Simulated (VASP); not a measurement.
# KCoF3 (Pm-3m) in VASP: further runs

KCoF3 is run at these levels: PBEsol; tasks: single point.

Program: VASP 6.6.1. These are calculated values, not measurements. Logs are shortened: lines on timing, memory, paths and dates and some standing lists are left out, and cuts for length are marked.

## (1) The cell of the first run

The structure is cubic, space group Pm-3m (No. 221). The conventional cell has a = 3.863 Å, b = 3.863 Å, c = 3.863 Å, α = 90.00°, β = 90.00°, γ = 90.00°. Within 3.6 Å of K (site symmetry m-3m) lie 12 F at 2.73 Å and 8 Co at 3.35 Å. Within 2.6 Å of Co (site symmetry m-3m) lie 6 F at 1.93 Å. F (site symmetry 4/mmm) has 2 Co at 1.93 Å within 2.6 Å.

## (2) Single point, PBEsol, collinear spin, ferromagnetic start (volume scaled by 0.88)

Input file INCAR:

```
  ALGO = Normal
  EDIFF = 1E-6
  ENCUT = 520
  GGA = PS
  ISIF = 2
  ISMEAR = 0
  ISPIN = 2
  LASPH = True
  LCHARG = True
  LELF = True
  LMAXMIX = 4
  LORBIT = 11
  LREAL = False
  LVHAR = True
  LWAVE = False
  MAGMOM = 0 2.8 0 0 0
  NBANDS = 32
  NELM = 150
  PREC = Accurate
  SIGMA = 0.1
```

Input file KPOINTS:

```
k-points
0
Gamma
  10 10 10
```

Input file POSCAR:

```
KCoF3
1.0
    3.8626643425      0.0000000000      0.0000000000
    0.0000000000      3.8626643425      0.0000000000
    0.0000000000      0.0000000000      3.8626643425
K Co F
1 1 3
Direct
    0.0000000000      0.0000000000      0.0000000000
    0.5000000000      0.5000000000      0.5000000000
    0.0000000000      0.5000000000      0.5000000000
    0.5000000000      0.0000000000      0.5000000000
    0.5000000000      0.5000000000      0.0000000000
```

Potentials or basis: VASP PAW PBE potentials, release 64 (K_sv, Co, F).

Command:

```bash
cat potpaw_PBE.64/K_sv/POTCAR potpaw_PBE.64/Co/POTCAR potpaw_PBE.64/F/POTCAR > POTCAR
mpirun -np 1 vasp_std > vasp.out
```

OUTCAR:

```text
EDIFF = 1E-6
   ENCUT = 520
   GGA = PS
   ISIF = 2
   ISMEAR = 0
   ISPIN = 2
   LASPH = True
   LORBIT = 11
   LREAL = False
   NELM = 150
   PREC = Accurate

 ion  position               nearest neighbor table
   1  0.000  0.000  0.000-   3 2.73   4 2.73   5 2.73   3 2.73   4 2.73   3 2.73   5 2.73   3 2.73
                             4 2.73   5 2.73   4 2.73   5 2.73   2 3.35   2 3.35   2 3.35   2 3.35
   2  0.500  0.500  0.500-   3 1.93   4 1.93   5 1.93   5 1.93   4 1.93   3 1.93   1 3.35   1 3.35
                             1 3.35   1 3.35   1 3.35   1 3.35   1 3.35   1 3.35
   3  0.000  0.500  0.500-   2 1.93   2 1.93   1 2.73   1 2.73   1 2.73   1 2.73
   4  0.500  0.000  0.500-   2 1.93   2 1.93   1 2.73   1 2.73   1 2.73   1 2.73
   5  0.500  0.500  0.000-   2 1.93   2 1.93   1 2.73   1 2.73   1 2.73   1 2.73

  LATTYP: Found a simple cubic cell.
 ALAT       =     3.8626643425

  Lattice vectors:

 A1 = (   3.8626643425,   0.0000000000,   0.0000000000)
 A2 = (   0.0000000000,   3.8626643425,   0.0000000000)
 A3 = (   0.0000000000,   0.0000000000,   3.8626643425)

Analysis of symmetry for initial positions (statically):
=====================================================================
 Subroutine PRICEL returns:
 Original cell was already a primitive cell.

 Routine SETGRP: Setting up the symmetry group for a
 simple cubic supercell.

 Subroutine GETGRP returns: Found 48 space group operations
 (whereof 48 operations were pure point group operations)
 out of a pool of 48 trial point group operations.

The static configuration has the point symmetry O_h .

Analysis of symmetry for dynamics (positions and initial velocities):
=====================================================================
 Subroutine PRICEL returns:
 Original cell was already a primitive cell.

 Routine SETGRP: Setting up the symmetry group for a
 simple cubic supercell.

 Subroutine GETGRP returns: Found 48 space group operations
 (whereof 48 operations were pure point group operations)
 out of a pool of 48 trial point group operations.

The dynamic configuration has the point symmetry O_h .

Analysis of structural, dynamic, and magnetic symmetry:
=====================================================================
 Subroutine PRICEL returns:
 Original cell was already a primitive cell.

 Routine SETGRP: Setting up the symmetry group for a
 simple cubic supercell.

 Subroutine GETGRP returns: Found 48 space group operations
[... 140 lines left out ...]
 spin polarized calculation
 Gauss-broadening in eV      SIGMA  =   0.10
  energy-cutoff  :      520.00
  volume of cell :       57.63
 maximum number of plane-waves:      1596
 NGX is ok and might be reduce to    30
   NGX = 15   NGY = 15   NGZ = 15

 number of electron      39.0000038 magnetization       2.8552718

 Free energy of the ion-electron system (eV)
  ---------------------------------------------------
  ext. energy  EPLUGINS =         0.00000000
  ---------------------------------------------------
  free energy    TOTEN  =       -25.14654672 eV

  energy without entropy =      -25.12124733  energy(sigma->0) =      -25.13389703

 E-fermi :   4.1036     XC(G=0): -10.9384

 val. band max:        4.1031071855   @ k =   0.4000   0.4000   0.2000
 cond. band min:       4.1046073732   @ k =   0.3000   0.3000   0.3000
 fundamental gap:      0.0015001878
 Fermi energy:         4.1036481462

 spin component 1

 k-point     1 :       0.0000    0.0000    0.0000
  band No.  band energies     occupation
      1     -25.5324      1.00000
      2     -20.9246      1.00000
      3     -20.1913      1.00000
      4     -20.1913      1.00000
      5      -9.1136      1.00000
      6      -9.1136      1.00000
[... 805 lines left out ...]
     30      17.7591      0.00000
     31      18.2379      0.00000

 [... further k-points ...]

 spin component 2

 k-point     1 :       0.0000    0.0000    0.0000
  band No.  band energies     occupation
      1     -25.5312      1.00000
      2     -20.7435      1.00000
      3     -19.9941      1.00000
      4     -19.9941      1.00000
      5      -9.1119      1.00000
      6      -9.1119      1.00000
[... 805 lines left out ...]
     30      17.9554      0.00000
     31      18.4146      0.00000

 [... further k-points ...]

 [bands above 31 left out]

------------------------ aborting loop because EDIFF is reached ----------------------------------------

  FORCE on cell =-STRESS in cart. coord.  units (eV):
  Direction    XX          YY          ZZ          XY          YZ          ZX
  --------------------------------------------------------------------------------------
  -------------------------------------------------------------------------------------
  Total        4.8673076      4.8673076      4.8673076      0.0000000      0.0000000      0.0000000
  in kB      135.3126692    135.3126692    135.3126692      0.0000000      0.0000000      0.0000000
  external PRESSURE =     135.3126692 kB  Pullay stress =       0.0000000 kB

 VOLUME and BASIS-vectors are now :
 -----------------------------------------------------------------------------
  energy-cutoff  :      520.00
  volume of cell :       57.63
      direct lattice vectors                 reciprocal lattice vectors
     3.862664343  0.000000000  0.000000000     0.258888661  0.000000000  0.000000000
     0.000000000  3.862664343  0.000000000     0.000000000  0.258888661  0.000000000
     0.000000000  0.000000000  3.862664343     0.000000000  0.000000000  0.258888661

 POSITION                                       TOTAL-FORCE (eV/Angst)
 -----------------------------------------------------------------------------------
      0.00000      0.00000      0.00000         0.000000      0.000000      0.000000
      1.93133      1.93133      1.93133         0.000000      0.000000      0.000000
      0.00000      1.93133      1.93133         0.000000      0.000000      0.000000
      1.93133      0.00000      1.93133         0.000000      0.000000      0.000000
      1.93133      1.93133      0.00000         0.000000      0.000000      0.000000
 -----------------------------------------------------------------------------------
    total drift:                                0.000000      0.000000     -0.000000

  FREE ENERGIE OF THE ION-ELECTRON SYSTEM (eV)
  ---------------------------------------------------
  free  energy   TOTEN  =       -25.1465467206 eV

  energy  without entropy=      -25.1212473310  energy(sigma->0) =      -25.13389703

 total charge

# of ion       s       p       d       tot
------------------------------------------
    1        1.956   5.585   0.036   7.577
    2        0.319   0.467   7.248   8.034
    3        1.732   4.380   0.000   6.112
    4        1.732   4.380   0.000   6.112
    5        1.732   4.380   0.000   6.112
--------------------------------------------------
tot          7.471  19.191   7.284  33.946

 magnetization (x)

# of ion       s       p       d       tot
------------------------------------------
    1       -0.000  -0.000  -0.001  -0.001
    2        0.018   0.020   2.523   2.562
    3        0.008   0.079   0.000   0.088
    4        0.008   0.079   0.000   0.088
    5        0.008   0.079   0.000   0.088
--------------------------------------------------
tot          0.043   0.257   2.523   2.823
```

Run time: 4.1 min. Hardware: 1 thread of Oxide Virtual Turin-like, shared host; peak memory 0.26 GiB.

What came out:

```yaml
Free_energy: -25.1465 eV
Pressure: 13.5 GPa
Net_moment: 2.86 μB per cell
Site_moments: K -0.00; Co +2.56; F +0.09 μB
Valence_electrons_inside_the_program's_atomic_spheres: K 7.58; Co 8.03; F 6.11
```

Caveat: the PAW data sets were made with another functional, which shifts forces and pressure a little; a cell with one magnetic atom can't hold antiferromagnetic order, which such compounds often take; semilocal functionals often make such compounds metallic where correlation or magnetic order opens a gap, which also shifts bond lengths.

## (3) Single point, PBEsol, collinear spin, ferromagnetic start (volume scaled by 0.91)

Input file INCAR:

```
SYSTEM = KCoF3
  ALGO = Normal
  EDIFF = 1E-6
  ENCUT = 520
  GGA = PS
  ISIF = 2
  ISMEAR = 0
  ISPIN = 2
  LASPH = .TRUE.
  LCHARG = .TRUE.
  LELF = .TRUE.
  LMAXMIX = 4
  LORBIT = 11
  LREAL = .FALSE.
  LVHAR = .TRUE.
  LWAVE = .FALSE.
  MAGMOM = 0 2.8 0 0 0
  NBANDS = 32
  NELM = 150
  PREC = Accurate
  SIGMA = 0.1
```

Input file KPOINTS:

```
k-points
0
G
  10 10 10
  0 0 0
```

POSCAR: that of step 2 with these lines changed.

```diff
@@ -2,5 +2,5 @@
 1.0
-    3.8626643425      0.0000000000      0.0000000000
-    0.0000000000      3.8626643425      0.0000000000
-    0.0000000000      0.0000000000      3.8626643425
+    3.9060686984      0.0000000000      0.0000000000
+    0.0000000000      3.9060686984      0.0000000000
+    0.0000000000      0.0000000000      3.9060686984
 K Co F
```

Potentials or basis: VASP PAW PBE potentials, release 64 (K_sv, Co, F).

Command:

```bash
cat potpaw_PBE.64/K_sv/POTCAR potpaw_PBE.64/Co/POTCAR potpaw_PBE.64/F/POTCAR > POTCAR
mpirun -np 1 vasp_std > vasp.out
```

Wall time 2.8 min (1 thread of Oxide Virtual Turin-like, shared host); peak memory 0.27 GiB.

Results (log left out):

| Property | Result |
| --- | --- |
| Free energy | -25.2939 eV |
| Pressure | 9.6 GPa |
| Band gap on the k mesh | zero (filled and empty bands overlap) |
| Net moment | 2.99 μB per cell |
| Site moments | K -0.00; Co +2.67; F +0.10 μB |
| Valence electrons inside the program's atomic spheres | K 7.57; Co 7.95; F 6.10 |

Levels at points of the mesh, in eV from the Fermi level:
Spin up:
```
           k point  band 18  band 19  band 20  band 21  band 22  band 23  band 24  band 25
(0.00, 0.00, 0.00)    -2.85    -2.85    -2.77    -2.77     2.86     5.88     5.88     8.59
(0.50, 0.00, 0.00)    -2.76    -2.06    -2.06    -1.41     6.08     6.22     6.98     8.77
(0.50, 0.50, 0.00)    -2.06    -2.06    -1.77    -0.06     6.76     7.70     8.63     8.63
(0.50, 0.50, 0.50)    -1.74    -1.74    -0.06    -0.06     6.22     6.22     6.22    10.11
```
Spin down:
| k point | band 16 | band 17 | band 18 | band 19 | band 20 | band 21 |
| --- | --- | --- | --- | --- | --- | --- |
| (0.00, 0.00, 0.00) | -4.68 | -0.75 | -0.75 | -0.75 | 0.75 | 0.75 |
| (0.50, 0.00, 0.00) | -4.92 | -0.71 | -0.06 | -0.06 | 0.76 | 1.67 |
| (0.50, 0.50, 0.00) | -4.34 | -0.05 | -0.05 | 0.30 | 1.12 | 2.89 |
| (0.50, 0.50, 0.50) | -4.32 | 0.32 | 0.32 | 0.32 | 2.89 | 2.89 |

Caveat: the PAW data sets were made with another functional, which shifts forces and pressure a little; a cell with one magnetic atom can't hold antiferromagnetic order, which such compounds often take; semilocal functionals often make such compounds metallic where correlation or magnetic order opens a gap, which also shifts bond lengths.

## (4) Single point, PBEsol, collinear spin, ferromagnetic start (volume scaled by 0.94)

Input file INCAR:

```
SYSTEM = KCoF3
  ALGO = Normal
  EDIFF = 1E-6
  ENCUT = 520
  GGA = PS
  ISIF = 2
  ISMEAR = 0
  ISPIN = 2
  LASPH = .True.
  LCHARG = .False.
  LMAXMIX = 4
  LORBIT = 11
  LREAL = .False.
  LWAVE = .False.
  MAGMOM = 0 2.8 0 0 0
  NBANDS = 32
  NELM = 150
  PREC = Accurate
  SIGMA = 0.1
```

Input file KPOINTS:

```
k-points
0
Gamma
  10 10 10
  0 0 0
```

POSCAR: that of step 3 with these lines changed.

```diff
@@ -2,5 +2,5 @@
 1.0
-    3.9060686984      0.0000000000      0.0000000000
-    0.0000000000      3.9060686984      0.0000000000
-    0.0000000000      0.0000000000      3.9060686984
+    3.9485292935      0.0000000000      0.0000000000
+    0.0000000000      3.9485292935      0.0000000000
+    0.0000000000      0.0000000000      3.9485292935
 K Co F
```

Command:

```bash
cat potpaw_PBE.64/K_sv/POTCAR potpaw_PBE.64/Co/POTCAR potpaw_PBE.64/F/POTCAR > POTCAR
mpirun -np 1 vasp_std > vasp.out
```

Run time: 2.8 min. Hardware: 1 thread of Oxide Virtual Turin-like, shared host; peak memory 0.27 GiB.

Results (log left out):

```
Free energy                                           : -25.3921 eV
Pressure                                              : 5.8 GPa
Band gap on the k mesh                                : zero (filled and empty bands overlap)
Net moment                                            : 3.00 μB per cell
Site moments                                          : K -0.00; Co +2.68; F +0.09 μB
Valence electrons inside the program's atomic spheres : K 7.56; Co 7.88; F 6.09
```

Levels at points of the mesh, in eV from the Fermi level:
Spin up:
| k point | band 19 | band 20 | band 21 | band 22 | band 23 | band 24 |
| --- | --- | --- | --- | --- | --- | --- |
| (0.00, 0.00, 0.00) | -2.82 | -2.80 | -2.80 | 2.74 | 6.00 | 6.00 |
| (0.50, 0.00, 0.00) | -2.07 | -2.07 | -1.49 | 6.00 | 6.03 | 7.06 |
| (0.50, 0.50, 0.00) | -2.07 | -1.80 | -0.18 | 6.70 | 7.71 | 8.46 |
| (0.50, 0.50, 0.50) | -1.76 | -0.18 | -0.18 | 6.24 | 6.24 | 6.24 |
Spin down:
| k point | band 15 | band 16 | band 17 | band 18 | band 19 | band 20 | band 21 | band 22 |
| --- | --- | --- | --- | --- | --- | --- | --- | --- |
| (0.00, 0.00, 0.00) | -4.52 | -4.52 | -0.70 | -0.70 | -0.70 | 0.73 | 0.73 | 2.99 |
| (0.50, 0.00, 0.00) | -4.74 | -4.74 | -0.67 | -0.06 | -0.06 | 0.74 | 1.60 | 6.09 |
| (0.50, 0.50, 0.00) | -5.09 | -4.18 | -0.05 | -0.05 | 0.28 | 1.08 | 2.77 | 6.93 |
| (0.50, 0.50, 0.50) | -4.16 | -4.16 | 0.30 | 0.30 | 0.30 | 2.77 | 2.77 | 6.33 |

Caveat: the PAW data sets were made with another functional, which shifts forces and pressure a little; a cell with one magnetic atom can't hold antiferromagnetic order, which such compounds often take; semilocal functionals often make such compounds metallic where correlation or magnetic order opens a gap, which also shifts bond lengths.

## (5) Overview

| cell | gap on the mesh (eV) | pressure (GPa) | moment (μB) |
| --- | --- | --- | --- |
| a = 3.863 Å, 5 atoms | none | 13.5 | 2.86 |
| a = 3.906 Å, 5 atoms | none | 9.6 | 2.99 |
| a = 3.949 Å, 5 atoms | none | 5.8 | 3.00 |

Alike in all rows: task single point; level PBEsol; potentials or basis VASP PAW PBE potentials, release 64 (K_sv, Co, F); spin collinear, ferromagnetic start; k mesh 10 × 10 × 10; cutoff (eV) 520; smearing gaussian 0.1 eV.

Caveats: the PAW data sets were made with another functional, which shifts forces and pressure a little; a cell with one magnetic atom can't hold antiferromagnetic order, which such compounds often take; semilocal functionals often make such compounds metallic where correlation or magnetic order opens a gap, which also shifts bond lengths.

Absolute energies hang on the potentials; compare differences alone.
